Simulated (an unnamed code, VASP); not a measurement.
# SiO2: VASP beside the unnamed code, part 2 of 2

Aim: how closely do two programs agree when they are given the same cell, functional and k mesh? The structure shown is the start of the unnamed-code relaxation below; VASP solves that cell, so the two are compared at the walk's first step.

VASP 6.6.1 and the unnamed code.

So far. Step 3 (VASP: single point, LDA, start cell, pair 1): The run ends at a pressure of -12.99 GPa, with forces up to 0.20 eV/Å.

### Step 6. VASP: single point, LDA, start cell, pair 2

Level of this step: LDA; plane waves and PAW (O, Si) (VASP).

The same cell, functional (in two slightly different forms) and mesh now go to VASP, with its own data sets.

INCAR reads:

```
SYSTEM = SiO2
PREC = Accurate
ENCUT = 520
EDIFF = 1E-06
NELM = 120
ISMEAR = 0
SIGMA = 0.01
LREAL = .FALSE.
ALGO = Normal
GGA = CA
NBANDS = 22
LORBIT = 11
LWAVE = .FALSE.
LCHARG = .FALSE.
ISIF = 2
LASPH = .TRUE.
GGA_COMPAT = .FALSE.
EFERMI = MIDGAP
KPAR = 2
```

POSCAR reads:

```
SiO2
1.0
    4.1133640000      0.0000000000      0.0000000000
    0.0000000000      4.1133640000      0.0000000000
    0.0000000000      0.0000000000      2.6613490000
O Si
4 2
Direct
    0.6944294256      0.6944294256      0.0000000000
    0.1944294256      0.8055705744      0.4999998121
    0.3055705744      0.3055705744      0.0000000000
    0.8055705744      0.1944294256      0.4999998121
    0.5000000000      0.5000000000      0.4999998121
    0.0000000000      0.0000000000      0.0000000000
```

KPOINTS reads:

```
Automatic mesh
0
Gamma
8 8 8
0 0 0
```

The projector-augmented-wave data sets are O and Si (LDA family, release 64).

The run is started by

```
$ mpirun -np 2 vasp_std
```

Numbers of over 12 decimals in the logs are rounded to 6 here.

The log of the run:

```text
[... set-up lines as in an earlier step ...]
 entering main loop
       N       E                     dE             d eps       ncg     rms          rms(c)
DAV:   1     0.143010750380E+03    0.14301E+03   -0.18199E+04  3316   0.141E+03
DAV:   2    -0.501007452488E+02   -0.19311E+03   -0.18519E+03  4342   0.303E+02
DAV:   3    -0.568958102140E+02   -0.67951E+01   -0.67705E+01  4200   0.572E+01
DAV:   4    -0.569432416392E+02   -0.47431E-01   -0.47411E-01  4098   0.560E+00
[...]
DAV:  10    -0.519406018169E+02   -0.90399E-05   -0.16355E-04  4026   0.110E-01    0.587E-02
DAV:  11    -0.519405991982E+02    0.26187E-05   -0.19954E-05  4074   0.343E-02    0.157E-02
DAV:  12    -0.519405988131E+02    0.38513E-06   -0.13232E-06  2622   0.988E-03
   1 F= -.51940599E+02 E0= -.51940599E+02  d E =0.000000E+00
```

From OUTCAR (step 6):

```text
  Total        2.4462633      2.4462633      1.6882615      0.0000000      0.0000000      0.0000000
  in kB       87.0397562     87.0397562     60.0695222      0.0000000      0.0000000      0.0000000
  external PRESSURE =      78.0496782 kB  Pullay stress =       0.0000000 kB

 POSITION                                       TOTAL-FORCE (eV/Angst)
 -----------------------------------------------------------------------------------
      2.85644      2.85644      0.00000         0.149796      0.149796      0.000000
      0.79976      3.31361      1.33067         0.149796     -0.149796      0.000000
      1.25692      1.25692      0.00000        -0.149796     -0.149796      0.000000
      3.31361      0.79976      1.33067        -0.149796      0.149796      0.000000
      2.05668      2.05668      1.33067         0.000000      0.000000      0.000000
      0.00000      0.00000      0.00000         0.000000      0.000000      0.000000
 -----------------------------------------------------------------------------------
    total drift:                                0.000000      0.000000      0.001060

  FREE ENERGIE OF THE ION-ELECTRON SYSTEM (eV)
  ---------------------------------------------------
  free  energy   TOTEN  =       -51.9405988131 eV

  energy  without entropy=      -51.9405988131  energy(sigma->0) =      -51.94059881

[... 1 part as in an earlier step ...]

[... 2 further parts left out ...]
[key lines of the parts left out:]
E-fermi :  11.6725
```

The run ends at a pressure of 7.80 GPa, with forces up to 0.21 eV/Å.

### Step 7. Side by side

Forces (eV/Å; atoms numbered as in POSCAR):

| atom | unnamed code x, y, z | VASP x, y, z |
| --- | --- | --- |
| O1 | 0.128, 0.128, 0.000 | 0.150, 0.150, 0.000 |
| O2 | 0.128, -0.128, 0.000 | 0.150, -0.150, 0.000 |
| O3 | -0.128, -0.128, 0.000 | -0.150, -0.150, 0.000 |
| O4 | -0.128, 0.128, 0.000 | -0.150, 0.150, 0.000 |
| Si5 | 0.000, 0.000, 0.000 | 0.000, 0.000, 0.000 |
| Si6 | 0.000, 0.000, 0.000 | 0.000, 0.000, 0.000 |

The forces differ by 15 meV/Å r.m.s., which is 14.5 % of the r.m.s. force of 0.100 eV/Å (both taken over all components).

### Step 8. The unnamed code: relaxation, LDA

The two programs are compared at the cell with which this relaxation starts, whose forces are those of its first step. The cell compared in this pair holds 46.87 Å³, against 45.03 Å³ for the pair before.

The structure compared here is the start of the unnamed-code relaxation; VASP solves that cell, so the two are compared at the walk's first step.

input.yaml reads:

```yaml
crystal:
  lattice:
    - [4.1964618875, 0.0, 0.0]
    - [0.0, 4.1964618875, 0.0]
    - [0.0, 0.0, 2.6613485654]
  atoms:
    - { symbol: O, position: [0.6944294069, 0.6944294069, 0.0] }
    - { symbol: O, position: [0.1944294069, 0.8055705931, 0.5] }
    - { symbol: O, position: [0.3055705931, 0.3055705931, 0.0] }
    - { symbol: O, position: [0.8055705931, 0.1944294069, 0.5] }
    - { symbol: Si, position: [0.5, 0.5, 0.5] }
    - { symbol: Si, position: [0.0, 0.0, 0.0] }
kpoints:
  mp_grid: { grid: [8, 8, 8] }
hamiltonian:
  xc: lda
  pseudopotentials: { kind: paw, paw: { folder: soft_1 }, xc_functional: pbe }
scf:
  occupations: { method: fixed }
output:
  forces: true
  stress: true
  eigenvalues: true
relax:
  adjacent_minimum: "off"
  f_tol: 0.001
  max_steps: 60
  cell: { stress_tol: 0.01, fix: [a, b, gamma] }
```

The run is started by

```
$ dft run input.yaml --threads 8 --pin off --max-ram 16384MiB --backend cpu --events-out ev --progress --plain --runs-dir out
```

The log of the run:

```text
[...]
Crystal: 6 atoms, lattice volume = 46.867 Å³
Basis set: ecut = 420 eV, 917 PW (Γ)
Bands: 22, of which v1, the nominal top of the filled ones, is band 16 counted from 1 (15 counted from 0)
Symmetry: 16 space group operations
[...]
k-points: 75 of 512
[...]
cell:  # Å, volume = 46.6311 Å³
    - [4.1964618875, 0.0, 0.0]
    - [0.0, 4.1964618875, 0.0]
    - [0.0, 0.0, 2.647943]
  atoms:
    - { symbol: O, position: [0.693427, 0.693427, 0.0] }
    - { symbol: O, position: [0.193427, 0.806573, 0.500000] }
    - { symbol: O, position: [0.306573, 0.306573, 0.0] }
    - { symbol: O, position: [0.806573, 0.193427, 0.500000] }
    - { symbol: Si, position: [0.500000, 0.500000, 0.500000] }
    - { symbol: Si, position: [0, 0, 0.0] }
[key lines of the parts left out:]
SCF converged after 5 iterations
Free energy (F): -3445.435216 eV
Fermi energy:    10.193736 eV
P = ⅓ Tr σ = -3.5746 GPa (-35.746 kbar)
```

Elapsed: 5.3 s, on 8 threads of Arm Neoverse V2, shared host; peak memory 0.38 GiB.

### Step 9. VASP: single point, LDA, start cell, pair 3

The same cell, functional (in two slightly different forms) and mesh now go to VASP, with its own data sets.

INCAR is that of step 6.

POSCAR reads:

```
SiO2
1.0
    4.1964620000      0.0000000000      0.0000000000
    0.0000000000      4.1964620000      0.0000000000
    0.0000000000      0.0000000000      2.6613490000
O Si
4 2
Direct
    0.6944294980      0.6944294980      0.0000000000
    0.1944294980      0.8055705020      0.4999998121
    0.3055705020      0.3055705020      0.0000000000
    0.8055705020      0.1944294980      0.4999998121
    0.5000000000      0.5000000000      0.4999998121
    0.0000000000      0.0000000000      0.0000000000
```

KPOINTS is that of step 6.

The run is started by

```
$ mpirun -np 2 vasp_std
```

The log of the run:

```text
[... set-up lines as in an earlier step ...]
 entering main loop
       N       E                     dE             d eps       ncg     rms          rms(c)
DAV:   1     0.140472351632E+03    0.14047E+03   -0.17984E+04  3332   0.140E+03
DAV:   2    -0.503373969685E+02   -0.19081E+03   -0.18325E+03  4296   0.300E+02
DAV:   3    -0.567752965461E+02   -0.64379E+01   -0.64139E+01  4200   0.559E+01
DAV:   4    -0.568205264007E+02   -0.45230E-01   -0.45214E-01  4116   0.545E+00
[...]
DAV:  10    -0.519552916521E+02   -0.15572E-04   -0.25732E-04  4032   0.136E-01    0.591E-02
DAV:  11    -0.519552818034E+02    0.98487E-05   -0.33810E-05  4068   0.455E-02    0.184E-02
DAV:  12    -0.519552810591E+02    0.74423E-06   -0.47236E-06  3876   0.160E-02
   1 F= -.51955281E+02 E0= -.51955281E+02  d E =0.000000E+00
```

From OUTCAR (step 9):

```text
  Total       -1.8628635     -1.8628635     -0.6004747      0.0000000      0.0000000      0.0000000
  in kB      -63.6829537    -63.6829537    -20.5275392      0.0000000      0.0000000      0.0000000
  external PRESSURE =     -49.2978155 kB  Pullay stress =       0.0000000 kB

 POSITION                                       TOTAL-FORCE (eV/Angst)
 -----------------------------------------------------------------------------------
      2.91415      2.91415      0.00000        -0.107686     -0.107686      0.000000
      0.81592      3.38055      1.33067        -0.107686      0.107686      0.000000
      1.28231      1.28231      0.00000         0.107686      0.107686      0.000000
      3.38055      0.81592      1.33067         0.107686     -0.107686      0.000000
      2.09823      2.09823      1.33067         0.000000      0.000000      0.000000
      0.00000      0.00000      0.00000         0.000000      0.000000      0.000000
 -----------------------------------------------------------------------------------
    total drift:                               -0.000000      0.000000      0.001066

  FREE ENERGIE OF THE ION-ELECTRON SYSTEM (eV)
  ---------------------------------------------------
  free  energy   TOTEN  =       -51.9552810591 eV

  energy  without entropy=      -51.9552810591  energy(sigma->0) =      -51.95528106

[... 1 part as in an earlier step ...]

[... 2 further parts left out ...]
[key lines of the parts left out:]
E-fermi :  10.7514
```

The run ends at a pressure of -4.93 GPa, with forces up to 0.15 eV/Å.

### Step 10. Side by side

Forces (eV/Å; atoms numbered as in POSCAR):

| atom | unnamed code x, y, z | VASP x, y, z |
| --- | --- | --- |
| O1 | -0.135, -0.135, 0.000 | -0.108, -0.108, 0.000 |
| O2 | -0.135, 0.135, 0.000 | -0.108, 0.108, 0.000 |
| O3 | 0.135, 0.135, 0.000 | 0.108, 0.108, 0.000 |
| O4 | 0.135, -0.135, 0.000 | 0.108, -0.108, 0.000 |
| Si5 | 0.000, 0.000, 0.000 | 0.000, 0.000, 0.000 |
| Si6 | 0.000, 0.000, 0.000 | 0.000, 0.000, 0.000 |

The forces differ by 18 meV/Å r.m.s., which is 25.2 % of the r.m.s. force of 0.072 eV/Å (both taken over all components).

### Step 11. Results

| Item | Value |
| --- | --- |
| r.m.s. force difference (single point, LDA, start cell, pair 1) | 28 meV/Å |
| r.m.s. force difference (single point, LDA, start cell, pair 2) | 15 meV/Å |
| r.m.s. force difference (single point, LDA, start cell, pair 3) | 18 meV/Å |

In words: The r.m.s. force difference is 28 meV/Å (single point, LDA, start cell, pair 1), beyond the 12 meV/Å picked in this series as the mark of a large difference. What causes the difference of the single point, LDA, start cell, pair 1 pair stays open here. What causes the difference of the single point, LDA, start cell, pair 2 pair stays open here. What causes the difference of the single point, LDA, start cell, pair 3 pair stays open here. 3 further pairs of this series are not shown here. How closely two codes agree says nothing of how well the functional describes the real material.

[Lines on the potential files, build, host, timing and source positions are cut from VASP's logs without a mark.]

[Logs are printed without paths, hosts, clocks, repeated set-up lines and the standing remarks that a program may print on its own settings, such as how far it seeks lower states.]

[Hosts, paths, dates, database ids (printed as entryN), source tags and the programs' standing remarks are cut or masked in the printed files.]

[VASP runs that did not converge can be left out without a line of their own.]
